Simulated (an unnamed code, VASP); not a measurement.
# InAs in two plane-wave programs, part 2 of 2

Aim: how closely do two programs agree when they are given the same cell, functional and k mesh?

VASP 6.6.1 and the unnamed code.

So far: Set-up; VASP: single point, r2SCAN with rVV10.

The database entry behind the starting cell differs from later determinations by our own check (0.1 to 0.3 % short, probably kX units), so it need not match the best structure at ambient conditions.

### 3. The unnamed code: single point, r2SCAN with rVV10

Level of this step: the unnamed code beside VASP: Kohn-Sham DFT, plane waves, r2SCAN with rVV10 (unnamed code).

The unnamed code runs on its default PAW (the set named soft_2) files.

The same cell, functional, mesh and smearing now go to the unnamed code, which takes its cutoff from its data sets.

Contents of input.yaml:

```yaml
crystal:
  lattice:
    - [8.5531636252, 0.0, 0.0]
    - [-4.2765818126, 7.4072569822, 0.0]
    - [0.0, 0.0, 25.3550680351]
  atoms:
    - { symbol: As, position: [0.5, 0.0, 0.33681629] }
    - { symbol: As, position: [0.5, 0.5, 0.33681629] }
    - { symbol: As, position: [0.0, 0.0, 0.33681629] }
    - { symbol: As, position: [0.0, 0.5, 0.33681629] }
    - { symbol: As, position: [0.66666667, 0.83333333, 0.4857388599] }
    - { symbol: As, position: [0.66666667, 0.33333333, 0.4857388599] }
    - { symbol: As, position: [0.16666667, 0.83333333, 0.4857388599] }
    - { symbol: As, position: [0.16666667, 0.33333333, 0.4857388599] }
    - { symbol: In, position: [0.16666667, 0.83333333, 0.37124545] }
    - { symbol: In, position: [0.16666667, 0.33333333, 0.37124545] }
    - { symbol: In, position: [0.66666667, 0.83333333, 0.37124545] }
    - { symbol: In, position: [0.66666667, 0.33333333, 0.37124545] }
    - { symbol: In, position: [0.33333333, 0.66666667, 0.5122020773] }
    - { symbol: In, position: [0.33333333, 0.16666667, 0.5122020773] }
    - { symbol: In, position: [0.83333333, 0.66666667, 0.5122020773] }
    - { symbol: In, position: [0.83333333, 0.16666667, 0.5122020773] }
hamiltonian:
  xc: r2scan
  pseudopotentials: { kind: paw }
  dispersion: rvv10
kpoints:
  mp_grid: { grid: [2, 2, 1] }
scf:
  occupations: { method: gaussian, width: 0.05 }
  n_extra_bands: 8
efield:
  axis: 3
  dipole_correction: true
  ramp_width: 0.04
output:
  forces: true
  eigenvalues: true
```

Started as:

```sh
$ dft run input.yaml --threads 4 --pin off --max-ram 9216MiB --backend cpu --events-out ev --progress --plain --runs-dir out
```

Numbers of over 12 decimals in the logs are rounded to 6 here.

What it wrote:

```text
scf.n_extra_bands = 8 over 112 filled bands (N_el = 224.0): the run solves 120 bands
Engine: dft, x86_64-unknown-linux-gnu
Pseudopotentials: kind: paw
Pseudopotential: As, paw, valence charge 15, recommended cutoff 500 eV (meta_gga), As.paw
Pseudopotential: In, paw, valence charge 13, recommended cutoff 500 eV (meta_gga), In.paw
Functional definition: r2SCAN+rVV10
  parameter k0 = 0.174
  parameter k1 = 0.065
  parameter a1 = 4.9479
  exchange = r2scan_x(k0 = k0, k1 = k1, a1 = a1)
  correlation = r2scan_c + rvv10(11.95, 0.0093)
Crystal: 16 atoms, lattice volume = 1606.383 Å³
Basis set: ecut = 500 eV, 40869 PW (Γ), exchange–correlation on 288×288×864 points (64 copies of the dense FFT grid, shifted against one another)
Bands: 120, of which v1, the nominal top of the filled ones, is band 112 counted from 1 (111 counted from 0)
Symmetry: 24 space group operations
Space group: P3m1 (ITA 156), of the structure as read, at distance tolerance 1.2e-4 Å
k-points: 2 of 4
Non-local potential: As, projectors of the file, l = 0: 2, l = 1: 2, l = 2: 3, l = 3: 1
Non-local potential: In, projectors of the file, l = 0: 2, l = 1: 2, l = 2: 2, l = 3: 2
PAW form: soft (Blöchl's): semilocal exchange-correlation on the pseudo side does not see the compensation charge
rVV10 density: all electrons in the spheres
PAW frozen core: As, regenerated for the run's functional (the file was generated under x = pbe(κ = 0.804, μ = 0.219515), c = pbe(β = 0.066725))
PAW frozen core: In, regenerated for the run's functional (the file was generated under x = pbe(κ = 0.804, μ = 0.219515), c = pbe(β = 0.066725))
PAW one-centre angular grid: As, 590 points (default); XC on 160 Gauss nodes
PAW one-centre angular grid: In, 590 points (default); XC on 289 of its mesh's 2783 points in the sphere
Initial density: superposition of atomic densities (neutral atoms: chi_scale 0, normalization atom), corrected by the library's trained network
Initial wavefunctions: pseudopotential atomic-orbital guess
Functional: x = r2scan, c = r2scan + rvv10(b = 11.95, C = 0.0093); τ floored in thin density (d = 2e-4 eV/Å³)
SCF iter   1: F=—  HF=-83784.171415 eV  |F-HF|=—  |Δ(HF+E_count)|=         —  Δρ=4.21e-3  dr2=2.12e0  dr2_τ=5.70e-2  ethr=1.77e-3  p=0.661 e·Å  D=7.44e-2 V/Å  ΔV_dip=-1.89 eV  dr2_dipole=6.04e-1  V_vac-E_F(+/−)=3.49/5.38 eV  ⟨swp⟩=6.0  Hψ=1006  notcnv=0
efield: sawtooth ramp at fractional position 0.9045 (placed from the atoms, in the widest stretch of the axis that holds none; the zero of the levels goes with the place), width 0.0400; the density the first Hamiltonian is built on has a dipole p = 0.661 e·Å; the dipole correction subtracts the counter field D = 7.44e-2 V/Å, which shifts the + side's vacuum level by -1.89 eV against the − side's; the planar-averaged density in the ramp window peaks in size at 4.5e-7 e/Å³
preconditioner: auto → Resta (q_TF=auto, 1.965 Å⁻¹)  ε∞=1.8  [insulator: Δε(μ)=0.416 eV  Ē_g=12.220 eV  σ=0.050 eV  W_gap=1.00  n_scr=212 (ndim 8)  ℏωp=11.1 eV  f_vac=0.679  D(μ)=0.00/eV (n_scr^D=0)  ε∞_Penn≈1.8  vacuum switching on, ρ_ref=1.1e-2 e/Å³]
SCF iter   2: F=—  HF=-83787.161884 eV  |F-HF|=—  |Δ(HF+E_count)|=    2.99e0  Δρ=1.65e-2  dr2=8.90e1  dr2_τ=8.55e-2  ethr=9.48e-4  p=1.606 e·Å  D=1.81e-1 V/Å  ΔV_dip=-4.59 eV  dr2_dipole=2.97e1  V_vac-E_F(+/−)=1.96/6.55 eV  ⟨swp⟩=4.5  Hψ=520  notcnv=0  defer=3  recentre
preconditioner: auto → LDOS  [insulator: Δε(μ)=0.062 eV  Ē_g=11.840 eV  σ=0.050 eV  W_gap=0.59  n_scr=212 (ndim 8)  ℏωp=11.1 eV  f_vac=0.680  D(μ)=45.81/eV (n_scr^D=312)  ε∞_Penn≈1.9  β→1.0]
SCF iter   3: F=—  HF=-83784.152294 eV  |F-HF|=—  |Δ(HF+E_count)|=    3.01e0  Δρ=3.42e-3  dr2=1.60e0  dr2_τ=1.12e-3  ethr=9.48e-4  p=0.696 e·Å  D=7.84e-2 V/Å  ΔV_dip=-1.99 eV  dr2_dipole=4.57e-1  V_vac-E_F(+/−)=3.43/5.42 eV  ⟨swp⟩=4.5  Hψ=496  notcnv=0  defer=7
SCF iter   4: F=—  HF=-83784.005247 eV  |F-HF|=—  |Δ(HF+E_count)|=   1.47e-1  Δρ=1.81e-3  dr2=4.23e-1  dr2_τ=5.03e-4  ethr=7.14e-4  p=0.804 e·Å  D=9.05e-2 V/Å  ΔV_dip=-2.30 eV  dr2_dipole=1.22e-1  V_vac-E_F(+/−)=3.24/5.53 eV  ⟨swp⟩=2.0  Hψ=306  notcnv=0  defer=5
SCF iter   5: F=—  HF=-83784.010523 eV  |F-HF|=—  |Δ(HF+E_count)|=   5.28e-3  Δρ=1.64e-3  dr2=3.91e-1  dr2_τ=5.86e-4  ethr=1.89e-4  p=0.903 e·Å  D=1.02e-1 V/Å  ΔV_dip=-2.58 eV  dr2_dipole=7.80e-2  V_vac-E_F(+/−)=2.98/5.56 eV  ⟨swp⟩=2.5  Hψ=274  notcnv=0  defer=7
SCF iter   6: F=—  HF=-83783.986662 eV  |F-HF|=—  |Δ(HF+E_count)|=   2.39e-2  Δρ=7.82e-4  dr2=6.61e-2  dr2_τ=4.70e-4  ethr=1.74e-4  p=0.889 e·Å  D=1.00e-1 V/Å  ΔV_dip=-2.54 eV  dr2_dipole=1.23e-2  V_vac-E_F(+/−)=3.03/5.57 eV  ⟨swp⟩=2.5  Hψ=312  notcnv=0  defer=5
SCF iter   7: F=—  HF=-83783.991591 eV  |F-HF|=—  |Δ(HF+E_count)|=   4.93e-3  Δρ=9.30e-4  dr2=1.62e-1  dr2_τ=1.31e-4  ethr=2.95e-5  p=0.881 e·Å  D=9.93e-2 V/Å  ΔV_dip=-2.52 eV  dr2_dipole=3.73e-2  V_vac-E_F(+/−)=3.04/5.56 eV  ⟨swp⟩=1.5  Hψ=238  notcnv=0  defer=5  recentre
SCF iter   8: F=—  HF=-83783.988081 eV  |F-HF|=—  |Δ(HF+E_count)|=   3.51e-3  Δρ=7.31e-4  dr2=9.83e-2  dr2_τ=8.11e-5  ethr=2.95e-5  p=0.884 e·Å  D=9.96e-2 V/Å  ΔV_dip=-2.53 eV  dr2_dipole=2.24e-2  V_vac-E_F(+/−)=3.03/5.55 eV  ⟨swp⟩=1.0  Hψ=235  notcnv=0  defer=5
SCF iter   9: F=—  HF=-83783.983397 eV  |F-HF|=—  |Δ(HF+E_count)|=   4.68e-3  Δρ=1.45e-4  dr2=2.81e-3  dr2_τ=1.51e-5  ethr=2.95e-5  p=0.895 e·Å  D=1.01e-1 V/Å  ΔV_dip=-2.56 eV  dr2_dipole=4.77e-4  V_vac-E_F(+/−)=2.99/5.55 eV  ⟨swp⟩=2.0  Hψ=240  notcnv=0  defer=5
SCF iter  10: F=—  HF=-83783.983666 eV  |F-HF|=—  |Δ(HF+E_count)|=   2.70e-4  Δρ=2.19e-4  dr2=8.98e-3  dr2_τ=1.51e-5  ethr=1.25e-6  p=0.893 e·Å  D=1.01e-1 V/Å  ΔV_dip=-2.55 eV  dr2_dipole=2.04e-3  V_vac-E_F(+/−)=3.00/5.55 eV  ⟨swp⟩=2.0  Hψ=280  notcnv=0  defer=5
SCF iter  11: F=—  HF=-83783.983305 eV  |F-HF|=—  |Δ(HF+E_count)|=   3.62e-4  Δρ=1.99e-5  dr2=7.89e-5  dr2_τ=3.47e-7  ethr=1.25e-6  p=0.896 e·Å  D=1.01e-1 V/Å  ΔV_dip=-2.56 eV  dr2_dipole=2.14e-5  V_vac-E_F(+/−)=2.99/5.55 eV  ⟨swp⟩=2.0  Hψ=262  notcnv=0  defer=5
SCF iter  12: F=—  HF=-83783.983380 eV  |F-HF|=—  |Δ(HF+E_count)|=   7.57e-5  Δρ=5.92e-6  dr2=6.08e-6  dr2_τ=9.93e-9  ethr=3.52e-8  p=0.897 e·Å  D=1.01e-1 V/Å  ΔV_dip=-2.56 eV  dr2_dipole=1.70e-6  V_vac-E_F(+/−)=2.99/5.55 eV  ⟨swp⟩=2.0  Hψ=249  notcnv=0  defer=5
SCF iter  13: F=—  HF=-83783.983380 eV  |F-HF|=—  |Δ(HF+E_count)|=   8.67e-8  Δρ=1.94e-6  dr2=4.76e-7  dr2_τ=2.11e-9  ethr=2.71e-9  p=0.897 e·Å  D=1.01e-1 V/Å  ΔV_dip=-2.56 eV  dr2_dipole=1.18e-7  V_vac-E_F(+/−)=2.99/5.55 eV  ⟨swp⟩=2.0  Hψ=329  notcnv=0  defer=5
SCF iter  14: F=-83783.983380 eV  HF=-83783.983380 eV  |F-HF|=3.67e-9  |Δ(HF+E_count)|=   1.64e-8  Δρ=3.31e-7  dr2=3.97e-9  dr2_τ=1.64e-10  ethr=4.46e-11  p=0.897 e·Å  D=1.01e-1 V/Å  ΔV_dip=-2.56 eV  dr2_dipole=9.54e-10  V_vac-E_F(+/−)=2.99/5.55 eV  ⟨swp⟩=12.0  Hψ=1080  notcnv=0
SCF 1 converged in 14 iterations: F = -83783.983380 eV  dr2 = 3.97e-9
  greatest PAW one-centre occupation: 0.999 electrons in one spin orbital (limit 2), on the As atom at site 3 (counted from 0), in its partial waves of l = 2
SCF converged after 14 iterations
Free energy (F): -83783.983380 eV
Harris-Foulkes:  -83783.983380 eV  (|F-HF|=3.67e-9)
Internal energy: -83783.964982 eV  (E = F + TS)
E sigma→0 (E₀):  -83783.974181 eV
Entropy (-TS):   -0.018398 eV (-1.150 meV/atom)
Fermi energy:    -0.872878 eV
Dipole field:    D = 0.101045 V/Å  (p = 0.897023 e·Å, saw-weighted, corrected)
Work function:   Φ+ = 2.9895 eV   Φ− = 5.5515 eV
Levels:          The Fermi level and band energies are counted from a zero that moves with the ramp; work functions are not
--- Per-component energies (eV) ---
  E_band       = -4637.080873
  E_kinetic    = 2759.401315
  E_local      = -190886.742412  (includes V_loc(G=0)·N_el)
  E_nonlocal   = -2421.963476
  E_hartree    = 94032.948375
  E_xc         = -2168.584564
  E_vxc        = -1516.080784  (∫ρ·V_xc dr)
  E_paw        = -48251.801237  (= ΣΔE_a)
  E_vpaw       = -733.653662  (= ΣTr[D̂ρ^β])
  E_aug_tail   = 0.000028  (compensation charges beyond the density's cutoff)
  E_vtau       = 96.487643  (kinetic-family band-sum trace: ∫τ·v_τ [+ j·A + Jᵃ·Aᵃ] dr)
  E_efield     = 0.045320  (sawtooth field / dipole correction)
  E_vefield    = -0.428227  (∫n·V_field dr)
  E_ewald      = 63156.666562
  E_core_change = -3.934895  (= ΣΔE_core)
  E_smearing   = -0.018398  (= −TS)
  E_closure    = -0.000000  (closes the sum)
  Σ components = -83783.983380   (vs F -83783.983380, Δ=0.00e0)
--- Forces (eV/Å), atoms counted from 1 ---
  atom   1  As     0.00000000    -0.00000000     0.35071086
  atom   2  As     0.00000000    -0.00000000     0.35071086
  atom   3  As     0.00000000    -0.00000000     0.35071086
  atom   4  As     0.00000000    -0.00000000     0.35071086
  atom   5  As     0.00000000    -0.00000000     0.03718361
  atom   6  As     0.00000000    -0.00000000     0.03718361
  atom   7  As     0.00000000    -0.00000000     0.03718361
  atom   8  As     0.00000000    -0.00000000     0.03718361
  atom   9  In     0.00000000     0.00000000    -0.27143719
  atom  10  In     0.00000000     0.00000000    -0.27143719
  atom  11  In     0.00000000     0.00000000    -0.27143719
  atom  12  In     0.00000000     0.00000000    -0.27143719
  atom  13  In     0.00000000     0.00000000    -0.11645593
  atom  14  In     0.00000000     0.00000000    -0.11645593
  atom  15  In     0.00000000     0.00000000    -0.11645593
  atom  16  In     0.00000000     0.00000000    -0.11645593
  max |Σ_I F_I| component: 5.41e-6 eV/Å
--- Band table (eV) ---
  k-point 0: bands = [... 108 lower, -1.9721, -1.9721, -0.8962, -0.8962, -0.8737, -0.4969, -0.4969, -0.4969, ... 4 higher]
  k-point 1: bands = [... 108 lower, -1.6228, -1.6228, -1.4736, -1.4736, -0.5606, -0.5606, -0.2173, -0.2173, ... 4 higher]
```

Wall time 67 s (4 threads of Intel Xeon Platinum 8488C (Sapphire Rapids), shared host); peak memory 6.6 GiB; 4.2 min of CPU time.

Reading the cycles: dr2 is the Hartree energy of the density residual (eV), the measure of convergence; HF is the Harris–Foulkes estimate of the energy, which meets the free energy F at convergence.

### 4. Differences

Known differences besides the PAW data sets themselves: VASP keeps PBE cores, the unnamed code makes them for the functional; the data sets hold 224 valence electrons in the unnamed code (default PAW (the set named soft_2) files) and 64 in VASP; the cutoff is 500 eV in the unnamed code and 400 eV in VASP (PREC = Normal, projectors in real space). Total energies have different zeros and are not compared.

The two programs side by side:

```csv
quantity,unnamed code,VASP,difference
"work function, lower of the two faces (eV)",2.99,2.97,+0.02
"work function, higher of the two faces (eV)",5.55,5.56,-0.01
```

Forces on 10 of the 16 atoms, picked by the larger force of the two programs (eV/Å; atoms numbered as in POSCAR):

```csv
atom,"unnamed code x, y, z","VASP x, y, z"
As1,"0.000, 0.000, 0.351","0.000, 0.000, 0.272"
As2,"0.000, 0.000, 0.351","0.000, 0.000, 0.272"
As3,"0.000, 0.000, 0.351","0.000, 0.000, 0.272"
As4,"0.000, 0.000, 0.351","0.000, 0.000, 0.272"
In9,"0.000, 0.000, -0.271","0.000, 0.000, -0.221"
In10,"0.000, 0.000, -0.271","0.000, 0.000, -0.221"
In11,"0.000, 0.000, -0.271","0.000, 0.000, -0.221"
In12,"0.000, 0.000, -0.271","0.000, 0.000, -0.221"
In13,"0.000, 0.000, -0.116","0.000, 0.000, -0.028"
In14,"0.000, 0.000, -0.116","0.000, 0.000, -0.028"
```

The forces differ by 41 meV/Å r.m.s., which is 40.4 % of the r.m.s. force of 0.10 eV/Å (both taken over all components).

### 5. Further runs

The difference is large enough to ask for its cause, so further runs change the set-up of one program at a time, as the table lists.

```csv
run,r.m.s. force difference (meV/Å)
as above,41
"cores kept as stored, as VASP does",41
The unnamed code's larger PAW set (cutoff 620 eV),40
```

### 6. Results

| Quantity | Value |
| --- | --- |
| r.m.s. force difference (single point, r2SCAN with rVV10) | 41 meV/Å |

**Reading.** The r.m.s. force difference is 41 meV/Å (single point, r2SCAN with rVV10), beyond the 12 meV/Å picked in this series as the mark of a large difference. For single point, r2SCAN with rVV10: no further run halves the r.m.s. force difference; only the unnamed code's side was varied. 1 further run on this material is not shown. How closely two codes agree says nothing of how well the functional describes the real material.

[Lines on the potential files, build, host, timing and source positions are cut from VASP's logs without a mark.]

[Logs are printed without paths, hosts, clocks, repeated set-up lines and the standing remarks that a program may print on its own settings, such as how far it seeks lower states.]

[Hosts, paths, dates, database ids (printed as entryN), source tags and the programs' standing remarks are cut or masked in the printed files.]
